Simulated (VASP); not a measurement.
# TlSn (P4/mmm) in VASP: single point with r2SCAN

Aim: the single point of TlSn with r2SCAN.

All numbers are computed with VASP 6.6.1; they aren't measurements. Logs are shortened: lines on timing, memory, paths and dates and some standing lists are left out, and cuts for length are marked.

## 1. The cell of the first run

Symmetry: P4/mmm, No. 123, tetragonal system. The conventional cell has a = 3.615 Å, b = 3.615 Å, c = 4.375 Å, α = 90.00°, β = 90.00°, γ = 90.00°. Tl (site symmetry 4/mmm) has 8 Sn at 3.36 Å and 6 Tl at 3.61 to 4.38 Å within 4.4 Å. Within 4.4 Å of Sn (site symmetry 4/mmm) lie 8 Tl at 3.36 Å and 6 Sn at 3.61 to 4.38 Å.

## 2. Single point, r2SCAN

Contents of POSCAR:

```
TlSn
1.0
    3.6147298654      0.0000000000      0.0000000000
    0.0000000000      3.6147298654      0.0000000000
    0.0000000000      0.0000000000      4.3750000000
Tl Sn
1 1
Direct
    0.0000000000      0.0000000000      0.0000000000
    0.5000000000      0.5000000000      0.5000000000
```

Contents of INCAR.step1:

```
ALGO = Normal
EDIFF = 1E-4
ENCUT = 520
GGA = PE
ISMEAR = 0
LASPH = T
LCHARG = F
LREAL = F
LWAVE = T
NBANDS = 20
NELM = 60
PREC = Accurate
SIGMA = 0.15
```

Contents of INCAR.step2:

```
ALGO = Normal
EDIFF = 1E-7
ENCUT = 520
ISIF = 2
ISMEAR = 0
ISTART = 1
LASPH = T
LCHARG = T
LELF = T
LMIXTAU = T
LREAL = F
LVHAR = T
LWAVE = F
METAGGA = R2SCAN
NBANDS = 20
NELM = 60
PREC = Accurate
SIGMA = 0.15
```

Contents of KPOINTS:

```
k-points
0
Gamma
  14 14 12
```

Potentials or basis: VASP PAW PBE potentials, release 64 (Tl_d, Sn_d).

Command:

```bash
$ cat potpaw_PBE.64/Tl_d/POTCAR potpaw_PBE.64/Sn_d/POTCAR > POTCAR
$ cp INCAR.step1 INCAR
$ mpirun -np 1 vasp_std > vasp.out
$ cp INCAR.step2 INCAR
$ mpirun -np 1 vasp_std > vasp.out
```

OUTCAR:

```text
EDIFF = 1E-7
   ENCUT = 520
   ISIF = 2
   ISMEAR = 0
   ISTART = 1
   LASPH = T
   LREAL = F
   METAGGA = R2SCAN
   NELM = 60
   PREC = Accurate

 ion  position               nearest neighbor table
   1  0.000  0.000  0.000-   2 3.36   2 3.36   2 3.36   2 3.36   2 3.36   2 3.36   2 3.36   2 3.36

   2  0.500  0.500  0.500-   1 3.36   1 3.36   1 3.36   1 3.36   1 3.36   1 3.36   1 3.36   1 3.36

  LATTYP: Found a simple tetragonal cell.
 ALAT       =     3.6147298654
 C/A-ratio  =     1.2103255742

  Lattice vectors:

 A1 = (   3.6147298654,   0.0000000000,   0.0000000000)
 A2 = (   0.0000000000,   3.6147298654,   0.0000000000)
 A3 = (   0.0000000000,   0.0000000000,   4.3750000000)

Analysis of symmetry for initial positions (statically):
=====================================================================
 Subroutine PRICEL returns:
 Original cell was already a primitive cell.

 Routine SETGRP: Setting up the symmetry group for a
 simple tetragonal supercell.

 Subroutine GETGRP returns: Found 16 space group operations
 (whereof 16 operations were pure point group operations)
 out of a pool of 16 trial point group operations.

The static configuration has the point symmetry D_4h.

Analysis of symmetry for dynamics (positions and initial velocities):
=====================================================================
 Subroutine PRICEL returns:
 Original cell was already a primitive cell.

 Routine SETGRP: Setting up the symmetry group for a
 simple tetragonal supercell.

 Subroutine GETGRP returns: Found 16 space group operations
 (whereof 16 operations were pure point group operations)
 out of a pool of 16 trial point group operations.

The dynamic configuration has the point symmetry D_4h.

 Subroutine INISYM returns: Found 16 space group operations
 (whereof 16 operations are pure point group operations),
 and found     1 'primitive' translations

----------------------------------------------------------------------------------------

                                     Primitive cell

  volume of cell :      57.1649

  direct lattice vectors                    reciprocal lattice vectors
     3.614729865  0.000000000  0.000000000     0.276645846  0.000000000  0.000000000
     0.000000000  3.614729865  0.000000000     0.000000000  0.276645846  0.000000000
     0.000000000  0.000000000  4.375000000     0.000000000  0.000000000  0.228571429

  length of vectors
     3.614729865  3.614729865  4.375000000     0.276645846  0.276645846  0.228571429

  position of ions in fractional coordinates (direct lattice)
     0.000000000  0.000000000  0.000000000
     0.500000000  0.500000000  0.500000000

  ion indices of the primitive-cell ions
   primitive index   ion index
                 1           1
                 2           2

----------------------------------------------------------------------------------------

 KPOINTS: k-points

Automatic generation of k-mesh.
 Grid dimensions read from file:
 generate k-points for:   14   14   12

 Generating k-lattice:

  Cartesian coordinates                     Fractional coordinates (reciprocal lattice)
     0.019760418  0.000000000  0.000000000     0.071428571  0.000000000  0.000000000
     0.000000000  0.019760418  0.000000000     0.000000000  0.071428571  0.000000000
     0.000000000  0.000000000  0.019047619     0.000000000  0.000000000  0.083333333

  Length of vectors
     0.019760418  0.019760418  0.019047619

  Shift w.r.t. Gamma in fractional coordinates (k-lattice)
     0.000000000  0.000000000  0.000000000

 Subroutine IBZKPT returns following result:
 ===========================================

 Found    252 irreducible k-points:

 Following reciprocal coordinates:
            Coordinates               Weight
  0.000000  0.000000  0.000000      1.000000
  0.071429  0.000000  0.000000      4.000000
  0.142857  0.000000  0.000000      4.000000
  0.214286  0.000000  0.000000      4.000000
  0.285714  0.000000  0.000000      4.000000
  0.357143  0.000000  0.000000      4.000000
[... 16 lines left out ...]
  0.285714  0.214286  0.000000      8.000000
  0.357143  0.214286  0.000000      8.000000
 [... further k-points ...]
   k-points           NKPTS =    252   k-points in BZ     NKDIM =    252   number of bands    NBANDS=     20
   number of dos      NEDOS =    301   number of ions     NIONS =      2
   total plane-waves  NPLWV =  28224
   dimension x,y,z NGX =    28 NGY =   28 NGZ =   36
   dimension x,y,z NGXF=    56 NGYF=   56 NGZF=   72
   ions per type =               1   1
   NGX,Y,Z   is equivalent  to a cutoff of  12.88, 12.88, 13.68 a.u.
   NGXF,Y,Z  is equivalent  to a cutoff of  25.76, 25.76, 27.36 a.u.
 SYSTEM =  unknown system
   PREC   = accura    normal or accurate (medium, high low for compatibility)
   ISTART =      1    job   : 0-new  1-cont  2-samecut
   ICHARG =      0    charge: 1-file 2-atom 10-const
   ISPIN  =      1    spin polarized calculation?
   LNONCOLLINEAR =      F non collinear calculations
   LSORBIT =      F    spin-orbit coupling
   LASPH  =      T    aspherical Exc in radial PAW
   ENCUT  =  520.0 eV  38.22 Ry    6.18 a.u.   6.72  6.72  8.13*2*pi/ulx,y,z
   NELM   =     60;   NELMIN=  2; NELMDL=  0     # of ELM steps
   EDIFF  = 0.1E-06   stopping-criterion for ELM
   LREAL  =      F    real-space projection
   EDIFFG = 0.1E-05   stopping-criterion for IOM
   NSW    =      0    number of steps for IOM
   IBRION =     -1    ionic relax: 0-MD 1-quasi-New 2-CG
   NFREE  =      0    steps in history (QN), initial steepest desc. (CG)
   ISIF   =      2    stress and relaxation
   ISYM   =      2    0-nonsym 1-usesym 2-fastsym
   POTIM  = 0.5000    time-step for ionic-motion
   TEBEG  =    0.0;   TEEND  =   0.0 temperature during run
   PSTRESS=    0.0 pullay stress
   NELECT =      27.0000    total number of electrons
   NUPDOWN=      -1.0000    fix difference up-down
   EMIN   =  10.00;   EMAX   =-10.00  energy-range for DOS
   EFERMI =   0.00;   METHOD = LEGACY
   ISMEAR =     0;   SIGMA  =   0.15  broadening in eV -4-tet -1-fermi 0-gaus
   EFERMI_NEDOS =   21; number of points for ismear=-14 and -15
   IALGO  =     38    algorithm
   IMIX   =      4    mixing-type and parameters
     AMIX     =   0.40;   BMIX     =  1.00
     AMIX_MAG =   1.60;   BMIX_MAG =  1.00
  volume/ion in A,a.u.               =      28.58       192.88
  Fermi-wavevector in a.u.,A,eV,Ry     =   1.274929  2.409267 22.115525  1.625445
  Thomas-Fermi vector in A             =   2.407670
   LORBIT       =      0    0 simple, 1 ext, 2 COOP (PROOUT), +10 PAW based schemes
   METAGGA = R2SCAN    functional components
   LHFCALC =     F    Hartree Fock is set to
   AEXX    =    0.0000 exact exchange contribution
   IVDW    =     0    specifies the selected vdW correction
   LEPSILON=     F    determine dielectric tensor
   LRPA    =     F    only Hartree local field effects (RPA)
 non-spin polarized calculation
 Gauss-broadening in eV      SIGMA  =   0.15
  energy-cutoff  :      520.00
  volume of cell :       57.16
 maximum number of plane-waves:      1568
 NGX is ok and might be reduce to    28
   NGX = 13   NGY = 13   NGZ = 17

 number of electron      26.9999984 magnetization

 Free energy of the ion-electron system (eV)
  ---------------------------------------------------
  ext. energy  EPLUGINS =         0.00000000
  ---------------------------------------------------
  free energy    TOTEN  =       -77.60445252 eV

  energy without entropy =      -77.59487922  energy(sigma->0) =      -77.59966587

 E-fermi :   6.9760     XC(G=0): -10.9205

 val. band max:        6.9717127674   @ k =   0.3571   0.3571   0.0000
 cond. band min:       6.9931755579   @ k =   0.2857   0.2857   0.0833
 fundamental gap:      0.0214627905
 Fermi energy:         6.9759720565

 k-point     1 :       0.0000    0.0000    0.0000
  band No.  band energies     occupation
      1     -15.2725      2.00000
      2     -15.2351      2.00000
      3     -15.2037      2.00000
      4     -15.2037      2.00000
      5     -15.1910      2.00000
      6      -5.1801      2.00000
[... 12 lines left out ...]
     19      16.5931      0.00000
     20      16.5931      0.00000

 k-point     2 :       0.0714    0.0000    0.0000
  band No.  band energies     occupation
      1     -15.2696      2.00000
      2     -15.2338      2.00000
      3     -15.2050      2.00000
      4     -15.2035      2.00000
      5     -15.1922      2.00000
      6      -5.1692      2.00000
[... 12 lines left out ...]
     19      16.0433      0.00000
     20      16.5626      0.00000

 k-point     3 :       0.1429    0.0000    0.0000
  band No.  band energies     occupation
      1     -15.2623      2.00000
      2     -15.2293      2.00000
      3     -15.2086      2.00000
      4     -15.2029      2.00000
      5     -15.1954      2.00000
      6      -5.1430      2.00000
[... 12 lines left out ...]
     19      15.2483      0.00000
     20      16.4067      0.00000

 k-point     4 :       0.2143    0.0000    0.0000
  band No.  band energies     occupation
      1     -15.2547      2.00000
      2     -15.2198      2.00000
      3     -15.2140      2.00000
      4     -15.2022      2.00000
      5     -15.2000      2.00000
      6      -5.1160      2.00000
[... 12 lines left out ...]
     19      15.9777      0.00000
     20      16.9473      0.00000

 k-point     5 :       0.2857    0.0000    0.0000
  band No.  band energies     occupation
      1     -15.2497      2.00000
      2     -15.2199      2.00000
      3     -15.2059      2.00000
      4     -15.2052      2.00000
      5     -15.2014      2.00000
      6      -5.0971      2.00000
[... 12 lines left out ...]
     19      15.2443      0.00000
     20      17.9965      0.00000
[... 353 lines left out ...]
      6      -5.0233      2.00000
[... 12 lines left out ...]
     19      16.4627      0.00000
     20      18.1977      0.00000

 k-point    22 :       0.2143    0.2143    0.0000
  band No.  band energies     occupation
      1     -15.2246      2.00000
      2     -15.2170      2.00000
      3     -15.2135      2.00000
      4     -15.2124      2.00000
      5     -15.2103      2.00000
      6      -4.9921      2.00000
[... 12 lines left out ...]
     19      16.2754      0.00000
     20      16.6389      0.00000

 k-point    23 :       0.2857    0.2143    0.0000
  band No.  band energies     occupation
      1     -15.2191      2.00000
      2     -15.2189      2.00000
      3     -15.2163      2.00000
      4     -15.2123      2.00000
      5     -15.2037      2.00000
      6      -4.9726      2.00000
[... 12 lines left out ...]
     19      16.1988      0.00000
     20      16.5534      0.00000

 k-point    24 :       0.3571    0.2143    0.0000
  band No.  band energies     occupation
      1     -15.2246      2.00000
      2     -15.2218      2.00000
      3     -15.2177      2.00000
      4     -15.2118      2.00000
      5     -15.1877      2.00000
      6      -5.0068      2.00000
[... 12 lines left out ...]
     19      16.4064      0.00000
     20      16.8294      0.00000

 [... further k-points ...]

------------------------ aborting loop because EDIFF is reached ----------------------------------------

  FORCE on cell =-STRESS in cart. coord.  units (eV):
  Direction    XX          YY          ZZ          XY          YZ          ZX
  --------------------------------------------------------------------------------------
  -------------------------------------------------------------------------------------
  Total       -0.0792596     -0.0792596      0.2787321      0.0000000     -0.0000000      0.0000000
  in kB       -2.2214311     -2.2214311      7.8121002      0.0000000     -0.0000000      0.0000000
  external PRESSURE =       1.1230794 kB  Pullay stress =       0.0000000 kB

 VOLUME and BASIS-vectors are now :
 -----------------------------------------------------------------------------
  energy-cutoff  :      520.00
  volume of cell :       57.16
      direct lattice vectors                 reciprocal lattice vectors
     3.614729865  0.000000000  0.000000000     0.276645846  0.000000000  0.000000000
     0.000000000  3.614729865  0.000000000     0.000000000  0.276645846  0.000000000
     0.000000000  0.000000000  4.375000000     0.000000000  0.000000000  0.228571429

 POSITION                                       TOTAL-FORCE (eV/Angst)
 -----------------------------------------------------------------------------------
      0.00000      0.00000      0.00000         0.000000      0.000000      0.000000
      1.80736      1.80736      2.18750         0.000000      0.000000      0.000000
 -----------------------------------------------------------------------------------
    total drift:                                0.000000      0.000000      0.000000

  FREE ENERGIE OF THE ION-ELECTRON SYSTEM (eV)
  ---------------------------------------------------
  free  energy   TOTEN  =       -77.6044525245 eV

  energy  without entropy=      -77.5948792180  energy(sigma->0) =      -77.59966587
```

It took 21 min on 1 thread of Intel Xeon 8259CL, shared host; peak memory 0.4 GiB.

Results:

```
Free energy            : -77.6045 eV
Pressure               : 0.1 GPa
Band gap on the k mesh : zero (an odd number of electrons rules out a gap without spin polarisation)
```

Caveat: the PAW data sets were made with another functional, which shifts forces and pressure a little; spin-orbit coupling is left out, which moves the levels of the heavy elements.

The gap in the log of VASP goes by the Fermi energy; the results here count the filled bands.